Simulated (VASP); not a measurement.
# ZrO2: O into a neighbouring O vacancy, part 3 of 7

How hard is this move in ZrO2: O into a neighbouring O vacancy? Both ends are relaxed first, then a band of images between them. The start is a cell from a database of measured crystal structures.

VASP 6.6.1; PBEsol; plane waves and PAW (Zr_sv, O).

So far. Step 2 (Relax the host): The run ended after 8 ionic steps, 0.014 eV below its first step, once forces and stress met EDIFFG = -0.03.

### Step 3. Relax the start (continued)

OUTCAR, selected parts (step 3):

```text
NELECT = 376

 ion  position               nearest neighbor table
   1  0.585  0.495  0.369-  23 2.07  32 2.12  28 2.19  36 2.20  44 2.23  41 2.23  12 3.31   5 3.42
                            14 3.43   9 3.43   7 3.45  13 3.45  10 3.54
   2  0.086  0.992  0.366-  17 2.02  22 2.06  33 2.12  29 2.16  37 2.23  45 2.26  40 2.28  11 3.29
                            13 3.44   8 3.46   6 3.46  14 3.47  10 3.49   9 3.52
   3  0.085  0.493  0.867-  18 2.04  21 2.05  34 2.14  30 2.15  38 2.18  43 2.21  46 2.26  10 3.34
                            16 3.41   7 3.43  15 3.45   5 3.45  11 3.53  12 3.58
   4  0.584  0.995  0.868-  20 2.06  19 2.06  31 2.16  35 2.16  39 2.17  42 2.20  47 2.26   9 3.39
                            15 3.42  16 3.43   6 3.45   8 3.46  12 3.51  11 3.55
   5  0.872  0.754  0.838-  20 2.07  17 2.10  38 2.13  32 2.13  25 2.16  44 2.22  43 2.27  13 3.35
                             1 3.42  10 3.42   9 3.43   3 3.45  16 3.47  15 3.53
   6  0.373  0.257  0.841-  21 2.04  24 2.14  39 2.16  33 2.17  45 2.24  42 2.28  14 3.32  10 3.41
                             4 3.45   9 3.45   2 3.46  15 3.49  16 3.56
   7  0.373  0.755  0.338-  22 2.04  19 2.09  36 2.15  34 2.16  27 2.17  41 2.19  46 2.25  15 3.35
                            12 3.41   3 3.43  11 3.44   1 3.45  14 3.46  13 3.54
   8  0.878  0.258  0.342-  18 2.04  23 2.08  26 2.13  37 2.14  35 2.17  40 2.21  47 2.29  16 3.32
                            11 3.42  12 3.44   2 3.46   4 3.46  13 3.47  14 3.57
   9  0.413  0.501  0.624-  31 2.10  40 2.11  24 2.13  44 2.16  20 2.17  36 2.20  33 2.25   4 3.39
                            13 3.41  15 3.43   5 3.43   1 3.43   6 3.45   2 3.52
  10  0.918  0.006  0.633-  25 2.05  30 2.07  21 2.13  45 2.16  41 2.20  37 2.23  32 2.28   3 3.34
                             6 3.41   5 3.42  16 3.44  14 3.46   2 3.49   1 3.54
  11  0.914  0.510  0.135-  29 2.02  26 2.05  42 2.12  22 2.14  46 2.21  35 2.26  38 2.28   2 3.29
                             8 3.42   7 3.44  13 3.47  15 3.47   3 3.53   4 3.55
  12  0.419  0.012  0.139-  27 2.01  28 2.05  23 2.10  47 2.16  43 2.19  34 2.24  39 2.27   1 3.31
                             7 3.41   8 3.44  14 3.45  16 3.48   4 3.51   3 3.58  15 3.88
  13  0.124  0.243  0.156-  28 2.03  25 2.04  46 2.11  17 2.16  40 2.18  35 2.22  36 2.23   5 3.35
                             9 3.41   2 3.44   1 3.45   8 3.47  11 3.47   7 3.54
  14  0.623  0.742  0.158-  24 2.03  29 2.07  47 2.14  41 2.20  34 2.23  37 2.27   6 3.32   1 3.43
                            12 3.45   7 3.46  10 3.46   2 3.47   8 3.57
  15  0.625  0.243  0.658-  27 2.06  30 2.07  19 2.13  44 2.15  42 2.22  33 2.26  38 2.26   7 3.35
                             4 3.42   9 3.43   3 3.45  11 3.47   6 3.49   5 3.53  12 3.88
  16  0.126  0.742  0.660-  31 2.04  26 2.06  45 2.15  43 2.16  18 2.16  39 2.23  32 2.26   8 3.32
                             3 3.41   4 3.43  10 3.44   5 3.47  12 3.48   6 3.56
  17  0.009  0.958  0.121-   2 2.02   5 2.10  13 2.16
  18  0.007  0.454  0.618-   3 2.04   8 2.04  16 2.16
  19  0.506  0.960  0.618-   4 2.06   7 2.09  15 2.13
  20  0.658  0.793  0.798-   4 2.06   5 2.07   9 2.17
  21  0.160  0.291  0.800-   6 2.04   3 2.05  10 2.13
  22  0.161  0.790  0.298-   7 2.04   2 2.06  11 2.14
  23  0.660  0.290  0.301-   1 2.07   8 2.08  12 2.10
[...]
46  0.116  0.460  0.101-  13 2.11  11 2.21   7 2.25   3 2.26
  47  0.614  0.962  0.101-  14 2.14  12 2.16   4 2.26   8 2.29

 Found      8 irreducible k-points:

   k-points           NKPTS =      8   k-points in BZ     NKDIM =      8   number of bands    NBANDS=    222

   dimension x,y,z NGX =    48 NGY =   42 NGZ =   48
   dimension x,y,z NGXF=    96 NGYF=   84 NGZF=   96

   ENCUT  =  400.0 eV  29.40 Ry    5.42 a.u.  15.54 13.89 15.54*2*pi/ulx,y,z

 E-fermi :   5.9958

 k-point     1 :       0.0000    0.0000    0.0000
  band No.  band energies     occupation
    ...
    184       5.1487      2.00000
    185       5.2662      2.00000
    186       5.2783      2.00000
    187       5.4722      2.00000
    188       5.6522      2.00000
    189       9.1684      0.00000
    190       9.5112      0.00000
    191       9.6472      0.00000
    192       9.7261      0.00000
    193       9.8690      0.00000
    ...

 k-point     2 :       0.5000    0.0000   -0.0000
  band No.  band energies     occupation
    ...
    184       5.2327      2.00000
    185       5.3126      2.00000
    186       5.3445      2.00000
    187       5.3970      2.00000
    188       5.4785      2.00000
    189       9.2438      0.00000
    190       9.4751      0.00000
    191       9.6100      0.00000
    192       9.8847      0.00000
    193       9.9081      0.00000
    ...

  Total      -39.1086741    -42.4656820    -42.5047989      2.9689490      0.0431801      1.2543072
  in kB     -111.9032127   -121.5087538   -121.6206806      8.4951724      0.1235530      3.5889992
  external PRESSURE =    -118.3442157 kB  Pullay stress =       0.0000000 kB

  energy-cutoff  :      400.00
  volume of cell :      559.94
      direct lattice vectors                 reciprocal lattice vectors
    -6.000621079  5.208672089  5.258041095     0.000378025  0.095993756  0.095523860
     4.268327192 -5.208672089  5.217402924     0.097822750  0.000000000  0.111638013
     6.000621079  5.208672089 -5.258041095     0.097444726  0.095993756  0.016114153

 POSITION                                       TOTAL-FORCE (eV/Angst)
 -----------------------------------------------------------------------------------
      0.95089      2.54506      3.60114         0.002057      0.000221      0.000236
      5.92744     -2.87120      3.65923         0.002536     -0.003039      0.006165
      6.79423      2.41132     -1.55047         0.005255      0.016286      0.007047
      5.92523      2.39333      3.70721        -0.003948     -0.003519     -0.016117
      3.06462      5.03699      4.13181         0.010251      0.001119     -0.004200
      3.69058      4.90846     -1.15702         0.014338      0.003193     -0.009581
      3.01662     -0.25121      4.11497        -0.005427      0.004766     -0.000084
     -2.07029      4.97267      4.18514        -0.011031     -0.006943     -0.003283
      3.53525      2.83761      1.45600        -0.016957     -0.002713      0.014150
     -1.67869      8.07219      1.51023         0.005772     -0.010691     -0.003878
     -2.52601      2.81112      6.76576         0.002597      0.002612      0.004319
     -1.64449      2.76518      1.55724        -0.001751      0.007751     -0.007241
      1.28758      0.20521      1.09991        -0.027748     -0.004489      0.015907
      0.44156      0.11682      6.45899         0.006082     -0.001358     -0.000421
      1.19628      5.47672      1.09575        -0.003734      0.002630     -0.002970
      6.37674      0.23628      1.05037        -0.000598     -0.000955     -0.006688
      4.75141     -4.29943      4.45627        -0.006431      0.023806      0.025607
      5.63951      0.86873     -0.85603        -0.005971      0.006860      0.009530
      4.70358      0.90488      4.41865        -0.005414      0.003432      0.003535
      4.26571      3.55759      3.32250         0.018139      0.014906      0.022092
      5.09749      3.61695     -1.89571        -0.006024     -0.003020      0.003318
      4.20807     -1.75344      3.41706         0.016763      0.018141     -0.025219
     -0.91317      3.33336      3.55186         0.012115      0.014271     -0.002558
      4.69886      4.42751      0.62155         0.007271     -0.004252     -0.000449
     -0.43271      9.49982      0.76378        -0.007782     -0.012884     -0.008393
      4.64672     -0.83870      0.83335         0.004048     -0.010264     -0.013228
     -0.50235      4.31250      0.85085         0.014354     -0.014577     -0.005312
      0.00205      1.57410      1.98416         0.005941     -0.014721      0.031683
     -0.81650      1.67080      6.99411         0.013691      0.020196      0.000570
     -0.00911      6.93894      1.80883        -0.004169     -0.011498      0.010594
      5.25428      1.81035      1.74007        -0.031872     -0.019827      0.000524
      1.50934      3.91953      5.11185        -0.011976     -0.009593      0.006400
      2.28638      3.84170     -0.13780        -0.001750      0.003526      0.003692
      1.43003     -1.33196      5.14218         0.009456      0.007851     -0.015907
     -3.66634      3.85290      5.15550         0.020081     -0.008982     -0.008046
      2.45975      1.29575      2.67861         0.009912      0.009945     -0.009111
     -2.72872      6.45093      2.73461         0.001067      0.006119      0.020811
      2.33808      6.49595      2.70719         0.009548      0.001133      0.010272
[...]
-----------------------------------------------------------------------------------
    total drift:                                0.003831      0.005677     -0.003743

  FREE ENERGIE OF THE ION-ELECTRON SYSTEM (eV)
  ---------------------------------------------------
  free  energy   TOTEN  =      -487.6018672350 eV

  energy  without entropy=     -487.6018672350  energy(sigma->0) =     -487.60186723

 total charge
# of ion       s       p       d       tot
------------------------------------------
    1        2.192   6.061   1.459   9.712
    2        2.184   6.062   1.408   9.654
    3        2.178   6.056   1.367   9.601
    4        2.181   6.058   1.389   9.628
    5        2.183   6.061   1.396   9.641
    6        2.190   6.057   1.482   9.729
    7        2.178   6.052   1.380   9.609
    8        2.181   6.060   1.386   9.627
    9        2.178   6.054   1.373   9.606
   10        2.178   6.050   1.388   9.617
   11        2.179   6.057   1.379   9.615
   12        2.180   6.056   1.381   9.617
   13        2.181   6.059   1.378   9.618
   14        2.190   6.059   1.452   9.700
   15        2.182   6.057   1.399   9.638
   16        2.182   6.061   1.401   9.644
   17        1.591   3.538   0.000   5.128
   18        1.589   3.525   0.000   5.113
   19        1.587   3.517   0.000   5.105
   20        1.588   3.519   0.000   5.107
   21        1.587   3.505   0.000   5.091
   22        1.588   3.520   0.000   5.107
   23        1.587   3.506   0.000   5.093
   24        1.587   3.513   0.000   5.100
   25        1.588   3.519   0.000   5.107
   26        1.588   3.523   0.000   5.111
   27        1.586   3.509   0.000   5.095
   28        1.588   3.516   0.000   5.103
   29        1.586   3.507   0.000   5.093
   30        1.589   3.525   0.000   5.114
   31        1.589   3.526   0.000   5.115
   32        1.583   3.529   0.000   5.113
   33        1.585   3.519   0.000   5.104
   34        1.581   3.514   0.000   5.095
   35        1.581   3.520   0.000   5.102
   36        1.580   3.508   0.000   5.088
   37        1.581   3.515   0.000   5.097
[...]
--------------------------------------------------
tot         84.045 206.001  22.417 312.464

[... 1 part as in an earlier step ...]

[... 6 further parts left out ...]
```

Relaxation path (22 of 26):

```tsv
step	energy less that of the first step (eV)	largest force (eV/Å)
1	0.0000	4.7156
2	-1.8091	2.1982
3	-1.8793	1.5329
5	-2.3326	0.8557
6	-2.5041	0.5666
7	-2.5057	0.5506
8	-2.5983	0.2932
9	-2.6113	0.2698
11	-2.6563	0.3018
12	-2.6804	0.1812
13	-2.6805	0.1925
14	-2.6954	0.1287
15	-2.6964	0.1750
16	-2.7041	0.1018
18	-2.7087	0.0873
19	-2.7091	0.1034
20	-2.7115	0.0919
21	-2.7115	0.0812
22	-2.7136	0.0558
24	-2.7149	0.0623
25	-2.7154	0.0630
26	-2.7165	0.0375
```

The atoms that moved most (Å):

```tsv
atom	dx	dy	dz	length
O41	-0.348	0.006	-0.070	0.355
O28	-0.051	-0.123	0.201	0.241
Zr1	0.136	0.150	-0.118	0.234
Zr6	-0.215	-0.075	-0.038	0.231
O23	-0.003	-0.161	0.154	0.223
O24	0.041	0.069	-0.164	0.183
Zr14	0.065	-0.084	0.142	0.177
Zr9	0.129	0.045	-0.046	0.144
```

This step gave:

```yaml
electronic_cycles: 240
electrons: 376
free_energy_toten: -487.6019 eV
fermi_energy: 5.996 eV
gap_on_the_k_mesh: 3.471 eV
least_direct_gap_on_the_k_mesh: 3.516 eV
```

The run ended after 26 ionic steps, 2.716 eV below its first step, once the forces on the free atoms met EDIFFG = -0.05.

Wall times in the study that this comes from, which may hold more runs than are used here (VASP, PBEsol), all on 6 MPI ranks of Intel Xeon 6975P-C (Granite Rapids), shared host:

| run | formula | atoms | charge | k-mesh | cutoff | runs | wall time |
| --- | --- | --- | --- | --- | --- | --- | --- |
| cell relaxation | ZrO2 | 12 | 0 | 3×3×3 | 520 eV | 1 | 32 s |
| relaxation of atoms | Zr16O31 | 47 | +2 | 2×2×2 | 400 eV | 2 | 23 to 25 min each |
| nudged elastic band | Zr16O31 | 47 | +2 | 2×2×2 | 400 eV | 1 | 28 min |

[end of part 3 of 7]

[Lines on the potential files, build, host, timing and source positions are cut from VASP's logs without a mark.]

[Logs are printed without paths, hosts, clocks, repeated set-up lines and the standing remarks that a program may print on its own settings, such as how far it seeks lower states.]

[Hosts, paths, dates, database ids (printed as entryN), source tags and the programs' standing remarks are cut or masked in the printed files.]

[Runs that stopped without an error message from VASP are left out.]
